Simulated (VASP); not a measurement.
# HRh4C in VASP: notebook, part 2 of 2

VASP 6.6.1. The steps go on from the part before.

## (3) Single point, PBEsol

The input, INCAR:

```
ALGO     = Normal         # electronic algorithm
DIPOL    = 0.5 0.5 0.507
EDIFF    = 1E-7           # SCF threshold, eV
ENCUT    = 520            # plane-wave cutoff, eV
GGA      = PS             # functional
IDIPOL   = 3            
ISIF     = 2              # what is computed and relaxed
ISMEAR   = 0              # smearing method
LASPH    = True           # aspherical terms in the spheres
LCHARG   = False          # write CHGCAR
LDIPOL   = True         
LREAL    = False          # projectors in reciprocal space
LWAVE    = False          # write WAVECAR
NBANDS   = 42             # bands
NELM     = 100            # most SCF steps
PREC     = Accurate       # precision mode
SIGMA    = 0.1            # smearing width, eV
```

The input, KPOINTS:

```
k-points
0
Gamma
  12 12 1
```

The input, POSCAR:

```
HRh4C
1.0
    2.6728587958      0.0000000000      0.0000000000
   -1.3364293979      2.3147636179      0.0000000000
    0.0000000000      0.0000000000     26.6471402043
Rh C H
4 1 1
Direct
    0.6666666667      0.3333333333      0.3189835733
    0.3333333333      0.6666666667      0.4008827959
    0.0000000000      0.0000000000      0.4813951485
    0.6666666667      0.3333333333      0.5695580695
    0.3333333333      0.6666666667      0.6150094459
    0.3333333333      0.6666666667      0.6563485250
```

Potentials or basis: VASP PAW PBE potentials, release 64 (Rh_pv, C, H).

Run with:

```
$ cat potpaw_PBE.64/Rh_pv/POTCAR potpaw_PBE.64/C/POTCAR potpaw_PBE.64/H/POTCAR > POTCAR
$ mpirun -np 1 vasp_std > vasp.out
```

OUTCAR:

```text
EDIFF = 1E-7
   ENCUT = 520
   GGA = PS
   ISIF = 2
   ISMEAR = 0
   LASPH = True
   LREAL = False
   NELM = 100
   PREC = Accurate

 ion  position               nearest neighbor table
   1  0.667  0.333  0.319-   2 2.67   2 2.67   2 2.67
   2  0.333  0.667  0.401-   3 2.64   3 2.64   3 2.64   1 2.67   1 2.67   1 2.67
   3  0.000  0.000  0.481-   2 2.64   2 2.64   2 2.64   4 2.81   4 2.81   4 2.81
   4  0.667  0.333  0.570-   5 1.96   5 1.96   5 1.96   3 2.81   3 2.81   3 2.81
   5  0.333  0.667  0.615-   6 1.10   4 1.96   4 1.96   4 1.96
   6  0.333  0.667  0.656-   5 1.10

  LATTYP: Found a hexagonal cell.
 ALAT       =     2.6728587958
 C/A-ratio  =     9.9695278502

  Lattice vectors:

 A1 = (   2.6728587958,   0.0000000000,   0.0000000000)
 A2 = (  -1.3364293979,   2.3147636179,   0.0000000000)
 A3 = (   0.0000000000,   0.0000000000,  26.6471402043)

Analysis of symmetry for initial positions (statically):
=====================================================================
 Subroutine PRICEL returns:
 Original cell was already a primitive cell.

 Routine SETGRP: Setting up the symmetry group for a
 hexagonal supercell.

 Subroutine GETGRP returns: Found  6 space group operations
 (whereof  6 operations were pure point group operations)
 out of a pool of 24 trial point group operations.

The static configuration has the point symmetry C_3v.

Analysis of symmetry for dynamics (positions and initial velocities):
=====================================================================
 Subroutine PRICEL returns:
 Original cell was already a primitive cell.

 Routine SETGRP: Setting up the symmetry group for a
 hexagonal supercell.

 Subroutine GETGRP returns: Found  6 space group operations
 (whereof  6 operations were pure point group operations)
 out of a pool of 24 trial point group operations.

The dynamic configuration has the point symmetry C_3v.

 Subroutine INISYM returns: Found  6 space group operations
[... 127 lines left out ...]
   IVDW    =     0    specifies the selected vdW correction
   LEPSILON=     F    determine dielectric tensor
   LRPA    =     F    only Hartree local field effects (RPA)
 non-spin polarized calculation
 Gauss-broadening in eV      SIGMA  =   0.10
  energy-cutoff  :      520.00
  volume of cell :      164.87
 maximum number of plane-waves:      4509
 NGX is ok and might be reduce to    20
   NGX =  9   NGY =  9   NGZ = 99

 dipolmoment           0.000000      0.000000      0.022645 electrons x Angstroem

 number of electron      65.0000005 magnetization

 dipolmoment           0.000000      0.000000     -0.078942 electrons x Angstroem

 Free energy of the ion-electron system (eV)
  ---------------------------------------------------
  ext. energy  EPLUGINS =         0.00000000
  ---------------------------------------------------
  free energy    TOTEN  =       -43.37783294 eV

  energy without entropy =      -43.34550123  energy(sigma->0) =      -43.36166709

 E-fermi :   1.9025     XC(G=0):  -6.0210

 val. band max:        1.8999376757   @ k =   0.2500   0.2500   0.0000
 cond. band min:       1.9029357401   @ k =   0.2500   0.0833   0.0000
 fundamental gap:      0.0029980644
 Fermi energy:         1.9024655718

 k-point     1 :       0.0000    0.0000    0.0000
  band No.  band energies     occupation
      1     -45.7042      2.00000
      2     -45.2199      2.00000
      3     -45.2199      2.00000
      4     -45.1095      2.00000
      5     -44.6053      2.00000
      6     -44.6053      2.00000
[... 844 lines left out ...]
     41      10.1358      0.00000
     42      10.5627      0.00000

------------------------ aborting loop because EDIFF is reached ----------------------------------------

 vacuum level on the upper side and lower side of the slab       (xc-potential included)        -1.212         1.039

  FORCE on cell =-STRESS in cart. coord.  units (eV):
  Direction    XX          YY          ZZ          XY          YZ          ZX
  --------------------------------------------------------------------------------------
  -------------------------------------------------------------------------------------
  Total        2.1547402      2.1547402     -0.7467989      0.0000000      0.0000000      0.0000000
  in kB       20.9397856     20.9397856     -7.2573989      0.0000000      0.0000000      0.0000000
  external PRESSURE =      11.5407241 kB  Pullay stress =       0.0000000 kB

 VOLUME and BASIS-vectors are now :
 -----------------------------------------------------------------------------
  energy-cutoff  :      520.00
  volume of cell :      164.87
      direct lattice vectors                 reciprocal lattice vectors
     2.672858796  0.000000000  0.000000000     0.374131249  0.216004777  0.000000000
    -1.336429398  2.314763618  0.000000000     0.000000000  0.432009555  0.000000000
     0.000000000  0.000000000 26.647140204     0.000000000  0.000000000  0.037527479

 POSITION                                       TOTAL-FORCE (eV/Angst)
 -----------------------------------------------------------------------------------
      1.33643      0.77159      8.50000        -0.000000      0.000000      0.351697
     -0.00000      1.54318     10.68238         0.000000     -0.000000     -0.351032
      0.00000      0.00000     12.82780         0.000000      0.000000     -0.002233
      1.33643      0.77159     15.17709        -0.000000      0.000000     -0.029675
     -0.00000      1.54318     16.38824         0.000000     -0.000000      0.002535
     -0.00000      1.54318     17.48981         0.000000      0.000000      0.028707
 -----------------------------------------------------------------------------------
    total drift:                               -0.000000      0.000000     -0.000575

  FREE ENERGIE OF THE ION-ELECTRON SYSTEM (eV)
  ---------------------------------------------------
  free  energy   TOTEN  =       -43.3778329428 eV

  energy  without entropy=      -43.3455012343  energy(sigma->0) =      -43.36166709

 vacuum level on the upper side and lower side of the slab         4.764         7.066
```

OSZICAR:

```text
N       E                     dE             d eps       ncg     rms          rms(c)
DAV:   1     0.642615315865E+03    0.64262E+03   -0.40616E+04  1996   0.147E+03
DAV:   2    -0.259787343563E+02   -0.66859E+03   -0.64705E+03  1746   0.438E+02
DAV:   3    -0.473019662918E+02   -0.21323E+02   -0.20667E+02  1884   0.818E+01
[... 42 lines left out ...]
DAV:  46    -0.433778313802E+02   -0.77212E-06   -0.44648E-08  1244   0.119E-03    0.854E-04
DAV:  47    -0.433778320996E+02   -0.71941E-06   -0.18974E-08  1072   0.672E-04    0.465E-04
DAV:  48    -0.433778327283E+02   -0.62868E-06   -0.27494E-08  1084   0.611E-04    0.214E-04
DAV:  49    -0.433778328905E+02   -0.16220E-06   -0.11572E-08  1058   0.376E-04    0.146E-04
DAV:  50    -0.433778329428E+02   -0.52296E-07   -0.46876E-09  1140   0.236E-04
   1 F= -.43377833E+02 E0= -.43361667E+02  d E =-.323317E-01
```

stdout:

```text
POSCAR found type information on POSCAR RhC H
 POSCAR found :  3 types and       6 ions
 scaLAPACK will be used
 -----------------------------------------------------------------------------
|                                                                             |
|                                                                             |
|     You enforced a specific xc type in the INCAR file but a different       |
|     I HOPE YOU KNOW WHAT YOU ARE DOING!                                     |
|                                                                             |
 -----------------------------------------------------------------------------

 LDA part: xc-table for (Slater+PW92), standard interpolation
 POSCAR, INCAR and KPOINTS ok, starting setup
 FFT: planning ... GRIDC
 FFT: planning ... GRID_SOFT
 FFT: planning ... GRID
 WAVECAR not read
 entering main loop
```

Run time: 9.5 min. Hardware: 1 thread of Intel Xeon Platinum 8259CL at 2.50GHz (Skylake/Cascade Lake), shared host; peak memory 0.33 GiB.

What came out:

```
Free energy   : -43.3778 eV
Largest force : 0.352 eV/Å
```

Forces on the atoms (eV/Å):
```
Rh   0.000  0.000  0.352
Rh   0.000  0.000 -0.351
Rh   0.000  0.000 -0.002
Rh   0.000  0.000 -0.030
C    0.000  0.000  0.003
H    0.000  0.000  0.029
```

Caveat: the PAW data sets were made with another functional, which shifts forces and pressure a little.

## (4) Single point, PBEsol

The input, INCAR:

```
SYSTEM = HRh4C
PREC = Accurate
ENCUT = 520
EDIFF = 1E-6
ISMEAR = 0
SIGMA = 0.1
LREAL = .False.
LASPH = .True.
NELM = 60
ALGO = Normal
ISIF = 2
LWAVE = .False.
LCHARG = .False.
LDIPOL = .True.
IDIPOL = 3
DIPOL = 0.5 0.5 0.507
GGA = PS
NBANDS = 42
```

The input, KPOINTS:

```
regular mesh
0
Gamma
  12 12 1
  0 0 0
```

The input, POSCAR:

```
HRh4C
1.0
    2.6728587958      0.0000000000      0.0000000000
   -1.3364293979      2.3147636179      0.0000000000
    0.0000000000      0.0000000000     26.6471402043
Rh C H
4 1 1
Direct
    0.6666666667      0.3333333333      0.3189835733
    0.3333333333      0.6666666667      0.4008827959
   -0.0001364732      0.0001364732      0.4813934296
    0.6650380651      0.3349619349      0.5696843603
    0.3318085287     -0.3318085287      0.6151746266
    0.3317327570     -0.3317327570      0.6565249717
```

Potentials or basis: VASP PAW PBE potentials, release 64 (Rh_pv, C, H).

Run with:

```
$ cat potpaw_PBE.64/Rh_pv/POTCAR potpaw_PBE.64/C/POTCAR potpaw_PBE.64/H/POTCAR > POTCAR
$ mpirun -np 1 vasp_std > vasp.out
```

OUTCAR:

```text
SYSTEM = HRh4C
   PREC = Accurate
   ENCUT = 520
   EDIFF = 1E-6
   ISMEAR = 0
   LREAL = .False.
   LASPH = .True.
   NELM = 60
   ISIF = 2
   GGA = PS

 ion  position               nearest neighbor table
   1  0.667  0.333  0.319-   2 2.67   2 2.67   2 2.67
   2  0.333  0.667  0.401-   3 2.64   3 2.64   3 2.64   1 2.67   1 2.67   1 2.67
   3  1.000  0.000  0.481-   2 2.64   2 2.64   2 2.64   4 2.81   4 2.81   4 2.82
   4  0.665  0.335  0.570-   5 1.96   5 1.96   5 1.96   3 2.81   3 2.81   3 2.82
   5  0.332  0.668  0.615-   6 1.10   4 1.96   4 1.96   4 1.96
   6  0.332  0.668  0.657-   5 1.10

  LATTYP: Found a hexagonal cell.
 ALAT       =     2.6728587958
 C/A-ratio  =     9.9695278502

  Lattice vectors:

 A1 = (   2.6728587958,   0.0000000000,   0.0000000000)
 A2 = (  -1.3364293979,   2.3147636179,   0.0000000000)
 A3 = (   0.0000000000,   0.0000000000,  26.6471402043)

Analysis of symmetry for initial positions (statically):
=====================================================================
 Subroutine PRICEL returns:
 Original cell was already a primitive cell.

 Routine SETGRP: Setting up the symmetry group for a
 hexagonal supercell.

 Subroutine GETGRP returns: Found  2 space group operations
 (whereof  2 operations were pure point group operations)
 out of a pool of 24 trial point group operations.

The static configuration has the point symmetry C_1h.

Analysis of symmetry for dynamics (positions and initial velocities):
=====================================================================
 Subroutine PRICEL returns:
 Original cell was already a primitive cell.

 Routine SETGRP: Setting up the symmetry group for a
 hexagonal supercell.

 Subroutine GETGRP returns: Found  2 space group operations
 (whereof  2 operations were pure point group operations)
 out of a pool of 24 trial point group operations.

The dynamic configuration has the point symmetry C_1h.

 Subroutine INISYM returns: Found  2 space group operations
 (whereof  2 operations are pure point group operations),
 and found     1 'primitive' translations

----------------------------------------------------------------------------------------

                                     Primitive cell

  volume of cell :     164.8668

  direct lattice vectors                    reciprocal lattice vectors
     2.672858796  0.000000000  0.000000000     0.374131249  0.216004777  0.000000000
    -1.336429398  2.314763618  0.000000000     0.000000000  0.432009555  0.000000000
     0.000000000  0.000000000 26.647140204     0.000000000  0.000000000  0.037527479

  length of vectors
     2.672858796  2.672858796 26.647140204     0.432009555  0.432009555  0.037527479

  position of ions in fractional coordinates (direct lattice)
     0.666666667  0.333333333  0.318983573
     0.333333333  0.666666667  0.400882796
     0.999863527  0.000136473  0.481393430
     0.665038065  0.334961935  0.569684360
     0.331808529  0.668191471  0.615174627
     0.331732757  0.668267243  0.656524972

  ion indices of the primitive-cell ions
   primitive index   ion index
                 1           1
                 2           2
                 3           3
                 4           4
                 5           5
[... 54 lines left out ...]
 [... further k-points ...]
   k-points           NKPTS =     43   k-points in BZ     NKDIM =     43   number of bands    NBANDS=     42
   number of dos      NEDOS =    301   number of ions     NIONS =      6
   total plane-waves  NPLWV =  80000
   dimension x,y,z NGX =    20 NGY =   20 NGZ =  200
   dimension x,y,z NGXF=    40 NGYF=   40 NGZF=  400
   ions per type =               4   1   1
   NGX,Y,Z   is equivalent  to a cutoff of  12.44, 12.44, 12.48 a.u.
   NGXF,Y,Z  is equivalent  to a cutoff of  24.88, 24.88, 24.96 a.u.
 SYSTEM =  HRh4C
   PREC   = accura    normal or accurate (medium, high low for compatibility)
   ISTART =      0    job   : 0-new  1-cont  2-samecut
   ICHARG =      2    charge: 1-file 2-atom 10-const
   ISPIN  =      1    spin polarized calculation?
   LNONCOLLINEAR =      F non collinear calculations
   LSORBIT =      F    spin-orbit coupling
   LASPH  =      T    aspherical Exc in radial PAW
   ENCUT  =  520.0 eV  38.22 Ry    6.18 a.u.   4.97  4.97 49.55*2*pi/ulx,y,z
   NELM   =     60;   NELMIN=  2; NELMDL= -5     # of ELM steps
   EDIFF  = 0.1E-05   stopping-criterion for ELM
   LREAL  =      F    real-space projection
   EDIFFG = 0.1E-04   stopping-criterion for IOM
   NSW    =      0    number of steps for IOM
   IBRION =     -1    ionic relax: 0-MD 1-quasi-New 2-CG
   NFREE  =      0    steps in history (QN), initial steepest desc. (CG)
   ISIF   =      2    stress and relaxation
   ISYM   =      2    0-nonsym 1-usesym 2-fastsym
   POTIM  = 0.5000    time-step for ionic-motion
   TEBEG  =    0.0;   TEEND  =   0.0 temperature during run
   PSTRESS=    0.0 pullay stress
   NELECT =      65.0000    total number of electrons
   NUPDOWN=      -1.0000    fix difference up-down
   EMIN   =  10.00;   EMAX   =-10.00  energy-range for DOS
   EFERMI =   0.00;   METHOD = LEGACY
   ISMEAR =     0;   SIGMA  =   0.10  broadening in eV -4-tet -1-fermi 0-gaus
   EFERMI_NEDOS =   21; number of points for ismear=-14 and -15
   IALGO  =     38    algorithm
   IMIX   =      4    mixing-type and parameters
     AMIX     =   0.40;   BMIX     =  1.00
     AMIX_MAG =   1.60;   BMIX_MAG =  1.00
  volume/ion in A,a.u.               =      27.48       185.43
  Fermi-wavevector in a.u.,A,eV,Ry     =   1.200425  2.268473 19.606254  1.441019
  Thomas-Fermi vector in A             =   2.336261
   LORBIT       =      0    0 simple, 1 ext, 2 COOP (PROOUT), +10 PAW based schemes
   GGA     = PS    functional components
   LHFCALC =     F    Hartree Fock is set to
   AEXX    =    0.0000 exact exchange contribution
   IVDW    =     0    specifies the selected vdW correction
   LEPSILON=     F    determine dielectric tensor
   LRPA    =     F    only Hartree local field effects (RPA)
 non-spin polarized calculation
 Gauss-broadening in eV      SIGMA  =   0.10
  energy-cutoff  :      520.00
  volume of cell :      164.87
 maximum number of plane-waves:      4509
   NGX =  9   NGY =  9   NGZ = 99

 dipolmoment           0.000000      0.000000      0.005163 electrons x Angstroem

 number of electron      65.0000004 magnetization

 dipolmoment           0.000000      0.000000     -0.078029 electrons x Angstroem

 Free energy of the ion-electron system (eV)
  ---------------------------------------------------
  ext. energy  EPLUGINS =         0.00000000
  ---------------------------------------------------
  free energy    TOTEN  =       -43.37778972 eV

  energy without entropy =      -43.34544783  energy(sigma->0) =      -43.36161878

 E-fermi :   1.8952     XC(G=0):  -6.1139

 val. band max:        1.8937689305   @ k =  -0.2500   0.5000   0.0000
 cond. band min:       1.8952823635   @ k =   0.2500   0.0833   0.0000
 fundamental gap:      0.0015134330
 Fermi energy:         1.8951898827

 k-point     1 :       0.0000    0.0000    0.0000
  band No.  band energies     occupation
      1     -45.7099      2.00000
      2     -45.2261      2.00000
      3     -45.2258      2.00000
      4     -45.1172      2.00000
      5     -44.6131      2.00000
      6     -44.6130      2.00000
[... 1069 lines left out ...]
     41       8.9720      0.00000
     42       9.3132      0.00000

 [... further k-points ...]

------------------------ aborting loop because EDIFF is reached ----------------------------------------

 vacuum level on the upper side and lower side of the slab       (xc-potential included)        -1.410         0.908

  FORCE on cell =-STRESS in cart. coord.  units (eV):
  Direction    XX          YY          ZZ          XY          YZ          ZX
  --------------------------------------------------------------------------------------
  -------------------------------------------------------------------------------------
  Total        2.1319050      2.1324581     -0.8323060      0.0004791     -0.0086188      0.0149282
  in kB       20.7178722     20.7232479     -8.0883579      0.0046555     -0.0837576      0.1450728
  external PRESSURE =      11.1175874 kB  Pullay stress =       0.0000000 kB

 VOLUME and BASIS-vectors are now :
 -----------------------------------------------------------------------------
  energy-cutoff  :      520.00
  volume of cell :      164.87
      direct lattice vectors                 reciprocal lattice vectors
     2.672858796  0.000000000  0.000000000     0.374131249  0.216004777  0.000000000
    -1.336429398  2.314763618  0.000000000     0.000000000  0.432009555  0.000000000
     0.000000000  0.000000000 26.647140204     0.000000000  0.000000000  0.037527479

 POSITION                                       TOTAL-FORCE (eV/Angst)
 -----------------------------------------------------------------------------------
      1.33643      0.77159      8.50000        -0.000130      0.000075      0.350969
     -0.00000      1.54318     10.68238        -0.002480      0.001432     -0.347718
      2.67231      0.00032     12.82776        -0.000987      0.000570      0.017826
      1.32990      0.77536     15.18046         0.004626     -0.002671     -0.021739
     -0.00611      1.54671     16.39264        -0.002510      0.001449     -0.017610
     -0.00642      1.54688     17.49451         0.001482     -0.000856      0.018273
 -----------------------------------------------------------------------------------
    total drift:                               -0.000053      0.000031     -0.001085

  FREE ENERGIE OF THE ION-ELECTRON SYSTEM (eV)
  ---------------------------------------------------
  free  energy   TOTEN  =       -43.3777897186 eV

  energy  without entropy=      -43.3454478346  energy(sigma->0) =      -43.36161878

 vacuum level on the upper side and lower side of the slab         4.588         6.948
```

It took 19 min on 1 thread of Intel Xeon Platinum 8259CL at 2.50GHz (Skylake/Cascade Lake), shared host; peak memory 0.42 GiB.

Results:

```
Free energy   : -43.3778 eV
Largest force : 0.351 eV/Å
```

Forces on the atoms (eV/Å):
```
Rh   0.000  0.000  0.351
Rh  -0.002  0.001 -0.348
Rh  -0.001  0.001  0.018
Rh   0.005 -0.003 -0.022
C   -0.003  0.001 -0.018
H    0.001 -0.001  0.018
```

Caveat: the PAW data sets were made with another functional, which shifts forces and pressure a little.
